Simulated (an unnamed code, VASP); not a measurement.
**Ta2CoO6 in two plane-wave programs**

Aim: how closely do two programs agree when they are given the same cell, functional and k mesh? The cell is taken from a series of runs on this material, whose earlier steps may have relaxed, scaled, displaced or heated it; both programs get it as it stands.

Method: plane waves, with VASP 6.6.1 beside it; PBEsol, DFT+U, in the unnamed code.

## Step 1: The structure

It takes space group P4_2/mnm (No. 136, tetragonal). Conventional cell: a = 4.736 Å, b = 4.736 Å, c = 9.171 Å, α = 90.00°, β = 90.00°, γ = 90.00°. Nearest to Ta lie 6 O at 1.97 to 2.01 Å. Nearest to Co lie 6 O at 2.08 to 2.10 Å. O has 2 Ta at 2.01 Å and 1 Co at 2.08 Å nearest. Nearest to O lie 2 Ta at 1.97 to 1.99 Å and 1 Co at 2.10 Å. Farther neighbours and most contacts between anions are not listed.

## Step 2: unnamed code: single point, PBEsol, DFT+U

The unnamed code runs on its default PAW (the set named soft_2) files.

With cell and atoms fixed, the geometry can't cause a difference; cores, projectors, grids and the points listed under the comparison can.

File input.yaml:

```yaml
crystal:
  lattice:
    - [4.7358, 0.0, 0.0]
    - [0.0, 4.7358, 0.0]
    - [0.0, 0.0, 18.3416]
  atoms:
    - { symbol: Ta, position: [0.0, 0.0, 0.1652] }
    - { symbol: Ta, position: [0.0, 0.0, 0.6652] }
    - { symbol: Ta, position: [0.5, 0.5, 0.4152] }
    - { symbol: Ta, position: [0.5, 0.5, 0.9152] }
    - { symbol: Ta, position: [0.5, 0.5, 0.0848] }
    - { symbol: Ta, position: [0.5, 0.5, 0.5848] }
    - { symbol: Ta, position: [0.0, 0.0, 0.3348] }
    - { symbol: Ta, position: [0.0, 0.0, 0.8348] }
    - { symbol: Co, position: [0.0, 0.0, 0.0], spin: 3.0 }
    - { symbol: Co, position: [0.0, 0.0, 0.5], spin: -3.0 }
    - { symbol: Co, position: [0.5, 0.5, 0.25], spin: 3.0 }
    - { symbol: Co, position: [0.5, 0.5, 0.75], spin: -3.0 }
    - { symbol: O, position: [0.3109, 0.3109, 0.0] }
    - { symbol: O, position: [0.3109, 0.3109, 0.5] }
    - { symbol: O, position: [0.1891, 0.8109, 0.25] }
    - { symbol: O, position: [0.1891, 0.8109, 0.75] }
    - { symbol: O, position: [0.6891, 0.6891, 0.0] }
    - { symbol: O, position: [0.6891, 0.6891, 0.5] }
    - { symbol: O, position: [0.8109, 0.1891, 0.25] }
    - { symbol: O, position: [0.8109, 0.1891, 0.75] }
    - { symbol: O, position: [0.2967, 0.2967, 0.16275] }
    - { symbol: O, position: [0.2967, 0.2967, 0.66275] }
    - { symbol: O, position: [0.2033, 0.7967, 0.41275] }
    - { symbol: O, position: [0.2033, 0.7967, 0.91275] }
    - { symbol: O, position: [0.7033, 0.7033, 0.16275] }
    - { symbol: O, position: [0.7033, 0.7033, 0.66275] }
    - { symbol: O, position: [0.7967, 0.2033, 0.41275] }
    - { symbol: O, position: [0.7967, 0.2033, 0.91275] }
    - { symbol: O, position: [0.7967, 0.2033, 0.08725] }
    - { symbol: O, position: [0.7967, 0.2033, 0.58725] }
    - { symbol: O, position: [0.7033, 0.7033, 0.33725] }
    - { symbol: O, position: [0.7033, 0.7033, 0.83725] }
    - { symbol: O, position: [0.2033, 0.7967, 0.08725] }
    - { symbol: O, position: [0.2033, 0.7967, 0.58725] }
    - { symbol: O, position: [0.2967, 0.2967, 0.33725] }
    - { symbol: O, position: [0.2967, 0.2967, 0.83725] }
magnetization:
  spin_polarized: true
kpoints:
  mp_grid: { grid: [8, 8, 2] }
hamiltonian:
  xc: pbesol
  hubbard:
    occupation_matrices:
      a4_more:
        matrix:
          - [0.9929, 0.0, 0.0, 0.0, 0.002]
          - [0.0, 0.9931, 0.003, 0.0, 0.0]
          - [0.0, 0.003, 0.9931, 0.0, 0.0]
          - [0.0, 0.0, 0.0, 0.9973, 0.0]
          - [0.002, 0.0, 0.0, 0.0, 0.9858]
      a4_less:
        matrix:
          - [0.5046, 0.0, 0.0, 0.0004, 0.42]
          - [0.0, 0.5644, 0.4258, 0.0, 0.0]
          - [0.0, 0.4258, 0.5642, 0.0, 0.0]
          - [0.0004, 0.0, 0.0, 0.0433, 0.0005]
          - [0.42, 0.0, 0.0, 0.0005, 0.6088]
      a5_more:
        matrix:
          - [0.9929, 0.0, 0.0, 0.0, -0.002]
          - [0.0, 0.9931, -0.003, 0.0, 0.0]
          - [0.0, -0.003, 0.9931, 0.0, 0.0]
          - [0.0, 0.0, 0.0, 0.9973, 0.0]
          - [-0.002, 0.0, 0.0, 0.0, 0.9858]
      a5_less:
        matrix:
          - [0.5046, 0.0, 0.0, 0.0004, -0.42]
          - [0.0, 0.5644, -0.4258, 0.0, 0.0]
          - [0.0, -0.4258, 0.5642, 0.0, 0.0]
          - [0.0004, 0.0, 0.0, 0.0433, -0.0005]
          - [-0.42, 0.0, 0.0, -0.0005, 0.6088]
    sites:
      - { site: 8, l: d, u_eff: 3.5, starting_ns: [{ spin: up, occupation_matrix: a4_more }, { spin: down, occupation_matrix: a4_less }] }
      - { site: 9, l: d, u_eff: 3.5, starting_ns: [{ spin: up, occupation_matrix: a4_less }, { spin: down, occupation_matrix: a4_more }] }
      - { site: 10, l: d, u_eff: 3.5, starting_ns: [{ spin: up, occupation_matrix: a5_more }, { spin: down, occupation_matrix: a5_less }] }
      - { site: 11, l: d, u_eff: 3.5, starting_ns: [{ spin: up, occupation_matrix: a5_less }, { spin: down, occupation_matrix: a5_more }] }
scf:
  occupations: { method: fermi_dirac, width: 0.1 }
  lower_state_search: "off"
checkpoint:
  write: ground.run
  compress: false
  write_wavefunctions: false
  write_every: 100000
```

Started as:

```console
$ dft run input.yaml --threads 32 --pin off --max-ram 92160MiB --backend cuda --events-out ev --progress --plain --runs-dir out --max-vram 78GiB
```

Numbers of over 12 decimals in the logs are rounded to 6 here.

The log of the run:

```text
Warning: crystal.symmetry: narrowed to the stabiliser of the occupation matrices — unitary ops 8 → 4, anti-unitary 8 → 4; lowered by the specified shells (site 8, l: d), (site 9, l: d), (site 10, l: d), (site 11, l: d); largest admitted image defect 4.4e-16, smallest excluded 1.0e-3 — at a rounding scale rather than a splitting's, so precision (not physics) most likely lowered the group: (i) a fixed point transcribed at too few decimals — re-emit the block at full precision (to 7 decimals or more, rounded to nearest) from a symmetrised source (a converged report's `n_mat` / `n_mat_spinor`) (of a frozen-density pass: [rest of the remark cut]
Ta: projections on atomic orbitals take those of the free atom [Kr 4d10 4f14] 5s2 5p6 5d3 6s2, of charge +0.00 (hamiltonian.pseudopotentials.projection_atoms); the dataset's partial waves leave at most 6.0e-5 of an orbital's norm unspanned inside its sphere
Co: projections on atomic orbitals take those of the free atom [Ne] 3s2 3p6 3d7 4s2, of charge +0.00 (hamiltonian.pseudopotentials.projection_atoms); the dataset's partial waves leave at most 1.4e-6 of an orbital's norm unspanned inside its sphere
O: projections on atomic orbitals take those of the free atom [He] 2s2 2p4, of charge +0.00 (hamiltonian.pseudopotentials.projection_atoms); the dataset's partial waves leave at most 1.9e-8 of an orbital's norm unspanned inside its sphere
Engine: dft, aarch64-unknown-linux-gnu
Pseudopotentials: kind: paw
Pseudopotential: Ta, paw, valence charge 13, recommended cutoff 420 eV (normal), Ta.paw
Pseudopotential: Co, paw, valence charge 17, recommended cutoff 420 eV (normal), Co.paw
Pseudopotential: O, paw, valence charge 6, recommended cutoff 420 eV (normal), O.paw
Functional definition: PBEsol
  exchange = pbesol_x
  correlation = pbesol_c
concurrent solve slots: 26 of 32 are kept, ahead of what memory takes: no pass of the eigensolver takes more rounds on 26
[...]
Crystal: 36 atoms, lattice volume = 411.362 Å³
Basis set: ecut = 420 eV, 8029 PW (Γ)
Bands: 200, of which v1, the nominal top of the filled ones, is band 158 counted from 1 (157 counted from 0)
Symmetry: 4 space group operations
k-points: 50 of 128
Non-local potential: Ta, projectors of the file, l = 0: 3, l = 1: 2, l = 2: 2, l = 3: 1
Non-local potential: Co, projectors of the file, l = 0: 3, l = 1: 2, l = 2: 3, l = 3: 1
Non-local potential: O, projectors of the file, l = 0: 2, l = 1: 2, l = 2: 1
PAW form: soft (Blöchl's): semilocal exchange-correlation on the pseudo side does not see the compensation charge
PAW frozen core: Ta, regenerated for the run's functional, and the local potential with it (the file was generated under x = pbe(κ = 0.804, μ = 0.219515), c = pbe(β = 0.066725))
PAW frozen core: Co, regenerated for the run's functional, and the local potential with it (the file was generated under x = pbe(κ = 0.804, μ = 0.219515), c = pbe(β = 0.066725))
PAW frozen core: O, regenerated for the run's functional, and the local potential with it (the file was generated under x = pbe(κ = 0.804, μ = 0.219515), c = pbe(β = 0.066725))
PAW one-centre angular grid: Ta, 590 points (default); XC on 64 Gauss nodes
PAW one-centre angular grid: Co, 590 points (default); XC on 64 Gauss nodes
[...]
SCF iter   9: F=—  HF=-112306.013238 eV  |F-HF|=—  |Δ(HF+E_count)|=   2.12e-3  Δρ=2.52e-4 (↑2.52e-4 ↓2.52e-4)  dr2=8.47e-4  dr2_m=3.66e-5  M=0.000 μB ∫|m|=12.045 μB  β_m=0.85  ethr=1.48e-6  ⟨swp⟩=2.0  Hψ=27692  notcnv=0  defer=1862
[...]
SCF iter  12: F=—  HF=-112306.014155 eV  |F-HF|=—  |Δ(HF+E_count)|=   4.69e-6  Δρ=3.31e-5 (↑3.31e-5 ↓3.30e-5)  dr2=1.38e-5  dr2_m=1.54e-7  M=-0.000 μB ∫|m|=12.046 μB  β_m=0.79  ethr=4.92e-9  ⟨swp⟩=2.0  Hψ=33928  notcnv=0  defer=1862
SCF iter  13: F=—  HF=-112306.014153 eV  |F-HF|=—  |Δ(HF+E_count)|=   2.43e-6  Δρ=8.19e-6 (↑8.19e-6 ↓8.17e-6)  dr2=4.65e-7  dr2_m=3.49e-8  M=0.000 μB ∫|m|=12.046 μB  β_m=0.89  ethr=4.36e-9  ⟨swp⟩=2.0  Hψ=28898  notcnv=0  defer=1862
SCF iter  14: F=-112306.014153 eV  HF=-112306.014153 eV  |F-HF|=1.43e-8  |Δ(HF+E_count)|=   2.66e-7  Δρ=2.23e-6 (↑2.13e-6 ↓2.23e-6)  dr2=3.54e-8  dr2_m=3.96e-9  M=-0.000 μB ∫|m|=12.046 μB  ethr=3.16e-11  ⟨swp⟩=3.0  Hψ=51252  notcnv=0
SCF 1 converged in 14 iterations: F = -112306.014153 eV  dr2 = 3.54e-8
  greatest PAW one-centre occupation: 1.004 electrons in one spin orbital (limit 2), on the Co atom at site 11 (counted from 0), in its partial waves of l = 1
SCF converged after 14 iterations
Magnetization: -0.0000 μB (158.0000 up, 158.0000 down)
Absolute magnetization: 12.0396 μB (∫|ρ↑−ρ↓|, with the PAW one-centre terms)
Spin contamination: 6.0282 ħ² per cell (⟨S²⟩ above its minimum at these occupations)
Per-site moments (μB) at R_I (Å): [(0.012195, 0.814418), (-0.012195, 0.814418), (-0.010192, 0.814418), (0.010192, 0.814418), (0.012195, 0.814418), (-0.012195, 0.814418), (0.010192, 0.814418), (-0.010192, 0.814418), (2.561935, 0.858921), (-2.561936, 0.858921), (2.561935, 0.858921), (-2.561936, 0.858921), (0.028206, 0.827384), (-0.028206, 0.827384), (0.028206, 0.827384), (-0.028205 [...]
Free energy (F): -112306.014153 eV
Harris-Foulkes:  -112306.014153 eV  (|F-HF|=1.43e-8)
Internal energy: -112306.014147 eV  (E = F + TS)
E sigma→0 (E₀):  -112306.014150 eV
Entropy (-TS):   -0.000006 eV (-0.000 meV/atom)
Fermi energy:    11.210981 eV
--- Per-component energies (eV) ---
  E_band       = -3097.369100
  E_kinetic    = 8857.518118
  E_local      = -29431.794776  (includes V_loc(G=0)·N_el)
  E_nonlocal   = 3160.972052
  E_hartree    = 11374.371073
  E_xc         = -4083.862789
  E_vxc        = -4650.333188  (∫ρ·V_xc dr)
  E_hubbard    = 2.387550  (on-site DFT+U / exact-exchange correction)
  E_vhub       = -45.948858  (the Hubbard potential's part of the band-sum identity)
  E_paw        = -75779.894867  (= ΣΔE_a)
  E_vpaw       = -3736.576697  (= ΣTr[D̂ρ^β])
  E_aug_tail   = 0.058826  (compensation charges beyond the density's cutoff)
  E_ewald      = -26409.079093
  E_core_change = 3.309759  (= ΣΔE_core)
  E_smearing   = -0.000006  (= −TS)
  E_closure    = 0.000000  (closes the sum)
  Σ components = -112306.014153   (vs F -112306.014153, Δ=0.00e0)
--- Specified on-site occupations, and those of the state reported ---
  electrons in the specified blocks: 28.9900 specified, 28.9852 found
  site 9 (l=d) ↑: largest change of an orbital's occupation 0.0027; electrons 2.2853 specified, 2.2833 found; spectral distance 0.0022
  site 11 (l=d) ↑: largest change of an orbital's occupation 0.0027; electrons 2.2853 specified, 2.2833 found; spectral distance 0.0022
  site 8 (l=d) ↓: largest change of an orbital's occupation 0.0027; electrons 2.2853 specified, 2.2833 found; spectral distance 0.0022
  site 10 (l=d) ↓: largest change of an orbital's occupation 0.0027; electrons 2.2853 specified, 2.2833 found; spectral distance 0.0022
  site 10 (l=d) ↑: largest change of an orbital's occupation 0.0007; electrons 4.9622 specified, 4.9630 found; spectral distance 0.0006
  site 8 (l=d) ↑: largest change of an orbital's occupation 0.0007; electrons 4.9622 specified, 4.9630 found; spectral distance 0.0006
  site 11 (l=d) ↓: largest change of an orbital's occupation 0.0007; electrons 4.9622 specified, 4.9630 found; spectral distance 0.0006
  site 9 (l=d) ↓: largest change of an orbital's occupation 0.0007; electrons 4.9622 specified, 4.9630 found; spectral distance 0.0006
Occupation matrices written to <dir>
```

It took 8.4 s on 1 × NVIDIA GB200 (shared by up to 2 runs) with 32 threads of Arm Neoverse V2, shared host; peak memory 2.4 GiB.

Reading the cycles: dr2 is the Hartree energy of the density residual (eV), the measure of convergence; HF is the Harris–Foulkes estimate of the energy, which meets the free energy F at convergence.

## Step 3: VASP: single point, PBEsol, DFT+U

The same cell, functional, mesh and smearing now go to VASP, with its own data sets.

Lines of VASP's logs that name or quote its potential files are left out.

File INCAR:

```
SYSTEM = Ta2CoO6
PREC = Accurate
ENCUT = 520
EDIFF = 1E-06
NELM = 200
ISMEAR = -1
SIGMA = 0.1
LREAL = Auto
ALGO = Normal
GGA = PS
NBANDS = 159
ISPIN = 2
MAGMOM = 0.01 -0.01 -0.01 0.01 0.01 -0.01 0.01 -0.01 2.56 -2.56 2.56 -2.56 0.03 -0.03 0.03 -0.03 0.03 -0.03 0.03 -0.03 0.03 -0.03 -0.03 0.03 0.03 -0.03 -0.03 0.03 0.03 -0.03 0.03 -0.03 0.03 -0.03 0.03 -0.03
LDAU = .TRUE.
LDAUTYPE = 2
LDAUL = -1 2 -1
LDAUU = 0 3.5 0
LDAUJ = 0 0 0
LDAUPRINT = 1
LASPH = .TRUE.
LMAXMIX = 4
LORBIT = 11
LWAVE = .FALSE.
LCHARG = .FALSE.
ISIF = 2
GGA_COMPAT = .FALSE.
```

File POSCAR:

```
Ta2CoO6
1.0
    4.7358000000      0.0000000000      0.0000000000
    0.0000000000      4.7358000000      0.0000000000
    0.0000000000      0.0000000000     18.3416000000
Ta Co O
8 4 24
Direct
    0.0000000000      0.0000000000      0.1652000000
    0.0000000000      0.0000000000      0.6652000000
    0.5000000000      0.5000000000      0.4152000000
    0.5000000000      0.5000000000      0.9152000000
    0.5000000000      0.5000000000      0.0848000000
    0.5000000000      0.5000000000      0.5848000000
    0.0000000000      0.0000000000      0.3348000000
    0.0000000000      0.0000000000      0.8348000000
    0.0000000000      0.0000000000      0.0000000000
    0.0000000000      0.0000000000      0.5000000000
    0.5000000000      0.5000000000      0.2500000000
    0.5000000000      0.5000000000      0.7500000000
    0.3109000000      0.3109000000      0.0000000000
    0.3109000000      0.3109000000      0.5000000000
    0.1891000000      0.8109000000      0.2500000000
    0.1891000000      0.8109000000      0.7500000000
    0.6891000000      0.6891000000      0.0000000000
    0.6891000000      0.6891000000      0.5000000000
    0.8109000000      0.1891000000      0.2500000000
    0.8109000000      0.1891000000      0.7500000000
    0.2967000000      0.2967000000      0.1627500000
    0.2967000000      0.2967000000      0.6627500000
    0.2033000000      0.7967000000      0.4127500000
    0.2033000000      0.7967000000      0.9127500000
    0.7033000000      0.7033000000      0.1627500000
    0.7033000000      0.7033000000      0.6627500000
    0.7967000000      0.2033000000      0.4127500000
    0.7967000000      0.2033000000      0.9127500000
    0.7967000000      0.2033000000      0.0872500000
    0.7967000000      0.2033000000      0.5872500000
    0.7033000000      0.7033000000      0.3372500000
    0.7033000000      0.7033000000      0.8372500000
    0.2033000000      0.7967000000      0.0872500000
    0.2033000000      0.7967000000      0.5872500000
    0.2967000000      0.2967000000      0.3372500000
    0.2967000000      0.2967000000      0.8372500000
```

File KPOINTS:

```
Automatic mesh
0
Gamma
8 8 2
0 0 0
```

The projector-augmented-wave data sets are Ta_pv, Co and O (PBE family, release 64).

Started as:

```console
$ export OMP_NUM_THREADS=3
$ mpirun -np 1 vasp_std
```

The log of the run:

```text
[banner, memory and clock lines left out]
running    1 mpi-ranks, on    1 nodes
[...]
Offloading initialized ...    1 GPUs detected
[...]
|                                                                             |
|               ----> ADVICE to this user running VASP <----                  |
|                                                                             |
|     You enforced a specific xc type in the INCAR file but a different       |
|     [... a line on the potential file left out ...]
|     I HOPE YOU KNOW WHAT YOU ARE DOING!                                     |
|                                                                             |

 LDA part: xc-table for (Slater+PW92), standard interpolation
 POSCAR, INCAR and KPOINTS ok, starting setup
[...]
entering main loop
       N       E                     dE             d eps       ncg     rms          rms(c)
DAV:   1     0.326864760802E+04    0.32686E+04   -0.13766E+05 19080   0.181E+03
DAV:   2     0.132576506751E+03   -0.31361E+04   -0.29506E+04 19904   0.523E+02
DAV:   3    -0.361832069516E+03   -0.49441E+03   -0.47470E+03 21462   0.207E+02
DAV:   4    -0.392888480545E+03   -0.31056E+02   -0.30449E+02 21952   0.555E+01
[...]
DAV:  20    -0.338077234005E+03   -0.52146E-05   -0.69600E-06 24408   0.122E-02    0.681E-03
DAV:  21    -0.338077235347E+03   -0.13419E-05   -0.10568E-06 12840   0.727E-03    0.427E-03
DAV:  22    -0.338077236044E+03   -0.69758E-06   -0.29077E-06 15408   0.618E-03
   1 F= -.33807724E+03 E0= -.33807723E+03  d E =-.900362E-05  mag=     0.0000
```

Hardware: 1 × NVIDIA H100 80GB HBM3 (shared with other runs) with 1 MPI rank × 3 threads of AMD EPYC 7R13 (Zen 3), shared host.

From OUTCAR (step 3):

```text
  Total       -0.6728384     -0.6728384     -8.2095053      0.0000000      0.0000000      0.0000000
  in kB       -2.6205800     -2.6205800    -31.9744914      0.0000000      0.0000000      0.0000000
  external PRESSURE =     -12.4052171 kB  Pullay stress =       0.0000000 kB

 POSITION                                       TOTAL-FORCE (eV/Angst)
 -----------------------------------------------------------------------------------
      0.00000      0.00000      3.03003         0.000000     -0.000000      0.211426
      0.00000      0.00000     12.20083         0.000000     -0.000000      0.211426
      2.36790      2.36790      7.61543         0.000000     -0.000000      0.214354
      2.36790      2.36790     16.78623         0.000000     -0.000000      0.214354
      2.36790      2.36790      1.55537         0.000000     -0.000000     -0.211426
      2.36790      2.36790     10.72617         0.000000     -0.000000     -0.211426
      0.00000      0.00000      6.14077         0.000000     -0.000000     -0.214354
      0.00000      0.00000     15.31157         0.000000     -0.000000     -0.214354
      0.00000      0.00000      0.00000         0.000000     -0.000000      0.003292
      0.00000      0.00000      9.17080         0.000000     -0.000000      0.003292
      2.36790      2.36790      4.58540         0.000000     -0.000000     -0.003292
      2.36790      2.36790     13.75620         0.000000     -0.000000     -0.003292
      1.47236      1.47236      0.00000        -0.095873     -0.095873     -0.000878
      1.47236      1.47236      9.17080        -0.095873     -0.095873     -0.000878
[...]
-----------------------------------------------------------------------------------
    total drift:                               -0.000000     -0.000000      0.000000

  FREE ENERGIE OF THE ION-ELECTRON SYSTEM (eV)
  ---------------------------------------------------
  free  energy   TOTEN  =      -338.0772360444 eV

  energy  without entropy=     -338.0772270408  energy(sigma->0) =     -338.07723154

 magnetization (x)
# of ion       s       p       d       tot
------------------------------------------
    1        0.000   0.001   0.021   0.023
    2       -0.000  -0.001  -0.021  -0.023
    3       -0.001  -0.001  -0.020  -0.021
    4        0.001   0.001   0.020   0.021
    5        0.000   0.001   0.021   0.023
    6       -0.000  -0.001  -0.021  -0.023
    7        0.001   0.001   0.020   0.021
    8       -0.001  -0.001  -0.020  -0.021
    9        0.012   0.012   2.696   2.719
   10       -0.012  -0.012  -2.696  -2.719
   11        0.012   0.012   2.696   2.719
   12       -0.012  -0.012  -2.696  -2.719
   13        0.004   0.022   0.000   0.025
[...]
--------------------------------------------------
tot          0.000   0.000   0.000   0.000

[... 2 further parts left out ...]
```

The magnetic state follows from one typed start and may not be the lowest.

## Step 4: Comparison

Known differences besides the potentials themselves: VASP starts from the moments at which the unnamed code ended; U acts on the PAW sphere in VASP and on atomic orbitals in the unnamed code, so only states and trends compare; the data sets hold 316 valence electrons in the unnamed code (on its default PAW (the set named soft_2) files) and 268 in VASP; the cutoff is 420 eV in the unnamed code and 520 eV in VASP (PREC = Accurate, projectors in real space); the unnamed code makes its cores anew for this functional, VASP keeps those of its PBE data sets; site moments are counted in spheres of each program's own size. Total energies have different zeros and are not compared.

Both answers:

```
           quantity  unnamed  VASP  difference
moment on Co12 (μB)   -2.56  -2.72       +0.16
moment on Co11 (μB)    2.56   2.72       -0.16
moment on Co10 (μB)   -2.56  -2.72       +0.16
 moment on Co9 (μB)    2.56   2.72       -0.16
```

## Step 5: Summary of results

* difference in moment on Co12 (single point, PBEsol, DFT+U): 0.16 μB

**Reading.** The difference in moment on Co12 is 0.16 μB (single point, PBEsol, DFT+U). The data sets hold unlike numbers of valence electrons (316 in the unnamed code and 268 in VASP), so part of the differences may come from the potentials. How closely two codes agree says nothing of how well the functional describes the real material.

[Lines on the potential files, build, host, timing and source positions are cut from VASP's logs without a mark.]

[Logs are printed without paths, hosts, clocks, repeated set-up lines and the standing remarks that a program may print on its own settings, such as how far it seeks lower states.]

[Hosts, paths, dates, database ids (printed as entryN), source tags and the programs' standing remarks are cut or masked in the printed files.]

[VASP runs that did not converge can be left out without a line of their own.]
